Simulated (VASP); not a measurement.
# YSi2Pd2: single point with r2SCAN

Crystal: YSi2Pd2.

```xyz
5
Lattice="-2.0410 2.0410 4.9276 2.0410 -2.0410 4.9276 2.0410 2.0410 -4.9276" Properties=species:S:1:pos:R:3 pbc="T T T"
Y     0.0000    0.0000    0.0000
Si    0.0000    0.0000    3.7823
Si    0.0000    0.0000    6.0729
Pd    0.0000    2.0410    2.4638
Pd    2.0410    0.0000    2.4638
```

```yaml
Program: VASP 6.6.1
Task: single point
Functional: r2SCAN
Potentials_or_basis: VASP PAW PBE potentials, release 64 (Y_sv, Si, Pd)
Cutoff: 520 eV
k_mesh: 12 × 12 × 12
Occupations: gaussian, width 0.1 eV
Spin: no spin polarisation
Dipole_correction: no
Further_INCAR_settings: ALGO = Normal; EDIFF = 1e-06; NBANDS = 28
```

```
Pressure      : 5.2 GPa
Largest force : 0.040 eV/Å
```

Forces in eV/Å, atoms in the order of the input:
```
Y    0.000  0.000  0.000
Si   0.000  0.000  0.040
Si   0.000  0.000 -0.040
Pd   0.000  0.000  0.000
Pd   0.000  0.000  0.000
```

Levels at points of the mesh, in eV from the Fermi level:
```csv
k point,band 16,band 17,band 18,band 19,band 20,band 21,band 22,band 23
"(0.00, 0.00, 0.00)",-2.54,-1.42,-1.18,-1.18,-0.38,1.45,1.45,2.86
"(0.50, 0.00, 0.00)",-3.70,-3.18,-2.06,-0.66,1.56,1.77,2.88,3.26
"(0.50, 0.50, 0.00)",-3.06,-3.03,-2.41,-1.51,-0.74,-0.38,3.83,4.00
"(0.50, 0.50, 0.50)",-1.42,-1.19,-1.19,-0.07,0.93,2.54,3.40,3.40
```

Wall time 26 min on 1 thread of Intel Xeon 6975P-C (shared host), peak memory 0.58 GiB.

Caveat: the PAW data sets were made with another functional, which shifts forces and pressure a little.
